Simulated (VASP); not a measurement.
# Al15VN16 (a cell with a defect) in VASP: notebook

The runs below take Al15VN16 (a cell with a defect) through single point, with PBEsol+U, PBEsol.

All numbers are computed with VASP 6.6.1; they aren't measurements. Logs are shortened: lines on timing, memory, paths and dates and some standing lists are left out, and cuts for length are marked.

## 1. Starting point

The cell holds a defect, 32 atoms: a = 6.220 Å, b = 6.220 Å, c = 9.960 Å, α = 90.00°, β = 90.00°, γ = 120.00°.

## 2. Single point, PBEsol+U

INCAR reads:

```
PREC     = Accurate       # precision mode
ENCUT    = 450            # plane-wave cutoff, eV
EDIFF    = 1E-5           # SCF threshold, eV
ISMEAR   = 0              # smearing method
SIGMA    = 0.03           # smearing width, eV
LREAL    = Auto         
LASPH    = True           # aspherical terms in the spheres
NELM     = 120            # most SCF steps
ALGO     = Normal         # electronic algorithm
ISIF     = 2              # what is computed and relaxed
LWAVE    = False          # write WAVECAR
LCHARG   = False          # write CHGCAR
LMAXMIX  = 4              # l up to which the mixer works
LDAU     = True           # DFT+U
LDAUTYPE = 2            
LDAUL    = 2 -1 -1        # shell
LDAUU    = 3 0 0          # U, eV
LDAUJ    = 0 0 0        
LDAUPRINT= 1            
GGA      = PS             # functional
LORBIT   = 11             # projections on sites
```

KPOINTS reads:

```
regular mesh
0
Gamma
  3 3 2
```

POSCAR reads:

```
Al15VN16
1.0
    6.2200008610      0.0000000000      0.0000000000
   -3.1100004305      5.3866787572      0.0000000000
    0.0000000000      0.0000000000      9.9600000000
V Al N
1 15 16
Direct
    0.3333333333      0.1666666667      0.0000000000
    0.3333333333      0.1666666667      0.5000000000
    0.3333333333      0.6666666667      0.0000000000
    0.3333333333      0.6666666667      0.5000000000
    0.8333333333      0.1666666667      0.0000000000
    0.8333333333      0.1666666667      0.5000000000
    0.8333333333      0.6666666667      0.0000000000
    0.8333333333      0.6666666667      0.5000000000
    0.1666666667      0.3333333333      0.2500000000
    0.1666666667      0.3333333333      0.7500000000
    0.1666666667      0.8333333333      0.2500000000
    0.1666666667      0.8333333333      0.7500000000
    0.6666666667      0.3333333333      0.2500000000
    0.6666666667      0.3333333333      0.7500000000
    0.6666666667      0.8333333333      0.2500000000
    0.6666666667      0.8333333333      0.7500000000
    0.3333333333      0.1666666667      0.1910000000
    0.3333333333      0.1666666667      0.6910000000
    0.3333333333      0.6666666667      0.1910000000
    0.3333333333      0.6666666667      0.6910000000
    0.8333333333      0.1666666667      0.1910000000
    0.8333333333      0.1666666667      0.6910000000
    0.8333333333      0.6666666667      0.1910000000
    0.8333333333      0.6666666667      0.6910000000
    0.1666666667      0.3333333333      0.4410000000
    0.1666666667      0.3333333333      0.9410000000
    0.1666666667      0.8333333333      0.4410000000
    0.1666666667      0.8333333333      0.9410000000
    0.6666666667      0.3333333333      0.4410000000
    0.6666666667      0.3333333333      0.9410000000
    0.6666666667      0.8333333333      0.4410000000
    0.6666666667      0.8333333333      0.9410000000
```

Potentials or basis: VASP PAW PBE potentials, release 64 (V_sv, Al, N).

Launch:

```sh
$ cat potpaw_PBE.64/V_sv/POTCAR potpaw_PBE.64/Al/POTCAR potpaw_PBE.64/N/POTCAR > POTCAR
$ mpirun -np 1 vasp_std > vasp.out
```

OUTCAR:

```text
PREC = Accurate
   ENCUT = 450
   EDIFF = 1E-5
   ISMEAR = 0
   LREAL = Auto
   LASPH = True
   NELM = 120
   ISIF = 2
   GGA = PS
   LORBIT = 11

 ion  position               nearest neighbor table
   1  0.333  0.167  0.000-  26 1.89  30 1.89  28 1.89  17 1.90   9 3.07  10 3.07  13 3.07  14 3.07
                            11 3.07  12 3.07   5 3.11   5 3.11   7 3.11   3 3.11   3 3.11   7 3.11
   2  0.333  0.167  0.500-  25 1.89  29 1.89  27 1.89  18 1.90   9 3.07  10 3.07  13 3.07  14 3.07
                            11 3.07  12 3.07   6 3.11   6 3.11   8 3.11   4 3.11   4 3.11   8 3.11
   3  0.333  0.667  0.000-  28 1.89  32 1.89  26 1.89  19 1.90  11 3.07  12 3.07  15 3.07  16 3.07
                             9 3.07  10 3.07   7 3.11   7 3.11   1 3.11   1 3.11   5 3.11   5 3.11
   4  0.333  0.667  0.500-  27 1.89  31 1.89  25 1.89  20 1.90  11 3.07  12 3.07  15 3.07  16 3.07
                             9 3.07  10 3.07   8 3.11   8 3.11   2 3.11   2 3.11   6 3.11   6 3.11
   5  0.833  0.167  0.000-  30 1.89  26 1.89  32 1.89  21 1.90  13 3.07  14 3.07   9 3.07  10 3.07
                            15 3.07  16 3.07   1 3.11   1 3.11   7 3.11   7 3.11   3 3.11   3 3.11
   6  0.833  0.167  0.500-  29 1.89  25 1.89  31 1.89  22 1.90  13 3.07  14 3.07   9 3.07  10 3.07
                            15 3.07  16 3.07   2 3.11   2 3.11   8 3.11   8 3.11   4 3.11   4 3.11
   7  0.833  0.667  0.000-  32 1.89  28 1.89  30 1.89  23 1.90  15 3.07  16 3.07  11 3.07  12 3.07
                            13 3.07  14 3.07   3 3.11   3 3.11   5 3.11   5 3.11   1 3.11   1 3.11
   8  0.833  0.667  0.500-  31 1.89  27 1.89  29 1.89  24 1.90  15 3.07  16 3.07  11 3.07  12 3.07
                            13 3.07  14 3.07   4 3.11   4 3.11   6 3.11   6 3.11   2 3.11   2 3.11
   9  0.167  0.333  0.250-  17 1.89  21 1.89  19 1.89  25 1.90   1 3.07   2 3.07   5 3.07   6 3.07
[... 17 lines left out ...]
  19  0.333  0.667  0.191-  11 1.89  15 1.89   9 1.89   3 1.90
  20  0.333  0.667  0.691-  12 1.89  16 1.89  10 1.89   4 1.90
  21  0.833  0.167  0.191-  13 1.89   9 1.89  15 1.89   5 1.90
  22  0.833  0.167  0.691-  14 1.89  10 1.89  16 1.89   6 1.90
[... 8 lines left out ...]
  31  0.667  0.833  0.441-   8 1.89   4 1.89   6 1.89  15 1.90
  32  0.667  0.833  0.941-   7 1.89   3 1.89   5 1.89  16 1.90

  LATTYP: Found a hexagonal cell.
 ALAT       =     6.2200008610
 C/A-ratio  =     1.6012859520

  Lattice vectors:

 A1 = (   6.2200008610,   0.0000000000,   0.0000000000)
 A2 = (  -3.1100004305,   5.3866787572,   0.0000000000)
 A3 = (   0.0000000000,   0.0000000000,   9.9600000000)

Analysis of symmetry for initial positions (statically):
=====================================================================
 Subroutine PRICEL returns:
 Original cell was already a primitive cell.

 Routine SETGRP: Setting up the symmetry group for a
 hexagonal supercell.

 Subroutine GETGRP returns: Found  6 space group operations
 (whereof  2 operations were pure point group operations)
 out of a pool of 24 trial point group operations.

The static configuration has the point symmetry C_1h.
 The point group associated with its full space group is C_3v.

Analysis of symmetry for dynamics (positions and initial velocities):
=====================================================================
 Subroutine PRICEL returns:
 Original cell was already a primitive cell.

 Routine SETGRP: Setting up the symmetry group for a
 hexagonal supercell.

 Subroutine GETGRP returns: Found  6 space group operations
 (whereof  2 operations were pure point group operations)
 out of a pool of 24 trial point group operations.

The dynamic configuration has the point symmetry C_1h.
 The point group associated with its full space group is C_3v.

 Subroutine INISYM returns: Found  6 space group operations
 (whereof  2 operations are pure point group operations),
 and found     1 'primitive' translations

----------------------------------------------------------------------------------------

                                     Primitive cell

  volume of cell :     333.7113

  direct lattice vectors                    reciprocal lattice vectors
     6.220000861  0.000000000  0.000000000     0.160771682  0.092821574  0.000000000
    -3.110000430  5.386678757  0.000000000     0.000000000  0.185643148  0.000000000
[... 146 lines left out ...]
     AMIX_MAG =   1.60;   BMIX_MAG =  1.00
  volume/ion in A,a.u.               =      10.43        70.37
  Fermi-wavevector in a.u.,A,eV,Ry     =   1.219675  2.304852 20.240134  1.487608
  Thomas-Fermi vector in A             =   2.354919
   LORBIT       =     11    0 simple, 1 ext, 2 COOP (PROOUT), +10 PAW based schemes
 LDA+U is selected, type is set to LDAUTYPE =  2
   angular momentum for each species LDAUL =     2   -1   -1
   U (eV)           for each species LDAUU =   3.0  0.0  0.0
   J (eV)           for each species LDAUJ =   0.0  0.0  0.0
   GGA     = PS    functional components
   LHFCALC =     F    Hartree Fock is set to
   AEXX    =    0.0000 exact exchange contribution
   IVDW    =     0    specifies the selected vdW correction
   LEPSILON=     F    determine dielectric tensor
   LRPA    =     F    only Hartree local field effects (RPA)
 non-spin polarized calculation
 Gauss-broadening in eV      SIGMA  =   0.03
  energy-cutoff  :      450.00
  volume of cell :      333.71
 maximum number of plane-waves:      7283
 NGX is ok and might be reduce to    48
   NGX = 21   NGY = 21   NGZ = 35

atom =   1  type =  1  l = 2

 onsite density matrix

spin component  1

  0.2771  0.0000 -0.0000  0.0802  0.0000
  0.0000  0.4184  0.0000 -0.0000  0.0802
 -0.0000  0.0000  0.2399  0.0000  0.0000
  0.0802 -0.0000  0.0000  0.4184 -0.0000
  0.0000  0.0802  0.0000 -0.0000  0.2771

spin component  2

  0.2771  0.0000 -0.0000  0.0802  0.0000
  0.0000  0.4184  0.0000 -0.0000  0.0802
 -0.0000  0.0000  0.2399  0.0000  0.0000
  0.0802 -0.0000  0.0000  0.4184 -0.0000
  0.0000  0.0802  0.0000 -0.0000  0.2771

 occupancies and eigenvectors

  o =  0.2399  v =  0.0000 -0.0000 -1.0000  0.0000  0.0000  0.0000  0.0000  0.0000  0.0000  0.0000      0.0000  0.0000  0.0000  0.0000  0.0000  0.0000  0.0000  0.0000  0.0000  0.0000
  o =  0.2399  v =  0.0000  0.0000  0.0000  0.0000  0.0000  0.0000 -0.0000 -1.0000  0.0000  0.0000      0.0000  0.0000  0.0000  0.0000  0.0000  0.0000  0.0000  0.0000  0.0000  0.0000
  o =  0.2409  v =  0.0000  0.0000  0.0000  0.0000  0.0000 -0.9113  0.0000 -0.0000  0.4117  0.0000      0.0000  0.0000  0.0000  0.0000  0.0000  0.0000  0.0000  0.0000  0.0000  0.0000
  o =  0.2409  v = -0.9113  0.0000 -0.0000  0.4117  0.0000  0.0000  0.0000  0.0000  0.0000  0.0000      0.0000  0.0000  0.0000  0.0000  0.0000  0.0000  0.0000  0.0000  0.0000  0.0000
  o =  0.2409  v =  0.0000  0.0000  0.0000  0.0000  0.0000  0.0000  0.4117 -0.0000  0.0000 -0.9113      0.0000  0.0000  0.0000  0.0000  0.0000  0.0000  0.0000  0.0000  0.0000  0.0000
  o =  0.2409  v =  0.0000  0.4117 -0.0000  0.0000 -0.9113  0.0000  0.0000  0.0000  0.0000  0.0000      0.0000  0.0000  0.0000  0.0000  0.0000  0.0000  0.0000  0.0000  0.0000  0.0000
  o =  0.4546  v = -0.4117  0.0000  0.0000 -0.9113 -0.0000  0.0000  0.0000  0.0000  0.0000  0.0000      0.0000  0.0000  0.0000  0.0000  0.0000  0.0000  0.0000  0.0000  0.0000  0.0000
  o =  0.4546  v =  0.0000  0.0000  0.0000  0.0000  0.0000 -0.4117  0.0000  0.0000 -0.9113 -0.0000      0.0000  0.0000  0.0000  0.0000  0.0000  0.0000  0.0000  0.0000  0.0000  0.0000
  o =  0.4546  v =  0.0000 -0.9113 -0.0000  0.0000 -0.4117  0.0000  0.0000  0.0000  0.0000  0.0000      0.0000  0.0000  0.0000  0.0000  0.0000  0.0000  0.0000  0.0000  0.0000  0.0000
  o =  0.4546  v =  0.0000  0.0000  0.0000  0.0000  0.0000  0.0000 -0.9113 -0.0000  0.0000 -0.4117      0.0000  0.0000  0.0000  0.0000  0.0000  0.0000  0.0000  0.0000  0.0000  0.0000

 number of electron     137.9999973 magnetization

 Free energy of the ion-electron system (eV)
  ---------------------------------------------------
  ext. energy  EPLUGINS =         0.00000000
  ---------------------------------------------------
  free energy    TOTEN  =      -249.40442133 eV

  energy without entropy =     -249.40092081  energy(sigma->0) =     -249.40267107

 E-fermi :   9.6257     XC(G=0): -11.2008

 val. band max:        9.6174907873   @ k =   0.0000   0.0000   0.0000
 cond. band min:       9.6337899069   @ k =   0.0000   0.0000   0.5000
 fundamental gap:      0.0162991196
 Fermi energy:         9.6256505040

 k-point     1 :       0.0000    0.0000    0.0000
  band No.  band energies     occupation
      1     -55.6381      2.00000
      2     -29.7959      2.00000
      3     -29.7959      2.00000
      4     -29.5410      2.00000
      5      -9.0133      2.00000
      6      -8.1380      2.00000
[... 493 lines left out ...]
     80      12.8073      0.00000
     81      12.8550      0.00000
 [bands above 81 left out]

------------------------ aborting loop because EDIFF is reached ----------------------------------------

  FORCE on cell =-STRESS in cart. coord.  units (eV):
  Direction    XX          YY          ZZ          XY          YZ          ZX
  --------------------------------------------------------------------------------------
  -------------------------------------------------------------------------------------
  Total        4.5387385      4.5387385      3.7419365     -0.0000000     -0.0000000     -0.0000000
  in kB       21.7908856     21.7908856     17.9653688     -0.0000000     -0.0000000     -0.0000000
  external PRESSURE =      20.5157133 kB  Pullay stress =       0.0000000 kB

 VOLUME and BASIS-vectors are now :
 -----------------------------------------------------------------------------
  energy-cutoff  :      450.00
  volume of cell :      333.71
      direct lattice vectors                 reciprocal lattice vectors
     6.220000861  0.000000000  0.000000000     0.160771682  0.092821574  0.000000000
    -3.110000430  5.386678757  0.000000000     0.000000000  0.185643148  0.000000000
     0.000000000  0.000000000  9.960000000     0.000000000  0.000000000  0.100401606

 POSITION                                       TOTAL-FORCE (eV/Angst)
 -----------------------------------------------------------------------------------
      1.55500      0.89778      0.00000         0.000000      0.000000     -0.683013
      1.55500      0.89778      4.98000         0.000000      0.000000     -0.134992
     -0.00000      3.59112      0.00000        -0.056540     -0.032644      0.269571
     -0.00000      3.59112      4.98000         0.005630      0.003250     -0.063436
      4.66500      0.89778      0.00000         0.000000      0.065287      0.269571
      4.66500      0.89778      4.98000         0.000000     -0.006500     -0.063436
[... 24 lines left out ...]
      1.55500      4.48890      4.39236         0.000000     -0.000000      0.053269
      1.55500      4.48890      9.37236         0.000000      0.000000     -0.060081
 -----------------------------------------------------------------------------------
    total drift:                               -0.000002      0.000003      0.028593

  FREE ENERGIE OF THE ION-ELECTRON SYSTEM (eV)
  ---------------------------------------------------
  free  energy   TOTEN  =      -249.4044213293 eV

  energy  without entropy=     -249.4009208058  energy(sigma->0) =     -249.40267107

 total charge

# of ion       s       p       d       tot
------------------------------------------
    1        2.335   6.308   3.223  11.866
    2        0.369   0.443   0.000   0.812
    3        0.371   0.443   0.000   0.814
    4        0.369   0.443   0.000   0.813
    5        0.371   0.443   0.000   0.814
    6        0.369   0.443   0.000   0.813
[... 24 lines left out ...]
   31        1.223   2.614   0.000   3.837
   32        1.224   2.613   0.000   3.837
--------------------------------------------------
tot         27.499  54.690   3.223  85.411
```

It took 8.3 min on 1 thread of Intel Xeon Platinum 8559C (Emerald Rapids), shared host; peak memory 0.42 GiB.

Results:

| Property | Result |
| --- | --- |
| Free energy | -249.4044 eV |
| Largest force | 1.569 eV/Å |
| Band gap on the k mesh | none (metal or under the smearing width) |
| Valence electrons inside the program's atomic spheres | V 11.87; Al 0.81; N 3.83, 3.84 |

Forces on the atoms (eV/Å):
```
V    0.000  0.000 -0.683
Al   0.000  0.000 -0.135
Al  -0.057 -0.033  0.270
Al   0.006  0.003 -0.063
Al   0.000  0.065  0.270
Al   0.000 -0.006 -0.063
Al   0.057 -0.033  0.270
Al  -0.006  0.003 -0.063
Al  -0.023  0.013 -0.004
Al  -0.040  0.023 -0.117
Al   0.000 -0.026 -0.004
Al   0.000 -0.047 -0.117
Al   0.023  0.013 -0.004
Al   0.040  0.023 -0.117
Al   0.000  0.000  0.051
Al   0.000  0.000 -0.052
N    0.000  0.000  1.569
N    0.000  0.000  0.128
N    0.009  0.005 -0.036
N    0.033  0.019  0.071
N    0.000 -0.011 -0.036
N    0.000 -0.038  0.071
N   -0.009  0.005 -0.036
N   -0.033  0.019  0.071
N   -0.021  0.012  0.073
N   -1.062  0.613 -0.483
N    0.000 -0.024  0.073
N    0.000 -1.227 -0.483
N    0.021  0.012  0.073
N    1.062  0.613 -0.483
N    0.000  0.000  0.053
N    0.000  0.000 -0.060
```

Eigenvalues of the final occupation matrices:
```
    site  spin  trace               eigenvalues
site 1 d     1   1.63  0.24 0.24 0.24 0.45 0.45
site 1 d     2   1.63  0.24 0.24 0.24 0.45 0.45
```

Caveat: the k mesh is coarse (spacing up to 0.39 Å⁻¹), so the values aren't converged; the cutoff is under 1.25 times the usual one of these potentials, so pressure, stress and relaxed cells hold a basis-set (Pulay) error; the PAW data sets were made with another functional, which shifts forces and pressure a little; the run has no spin polarisation; U without spin polarisation on a metal has little footing.

[end of part 1 of 2]
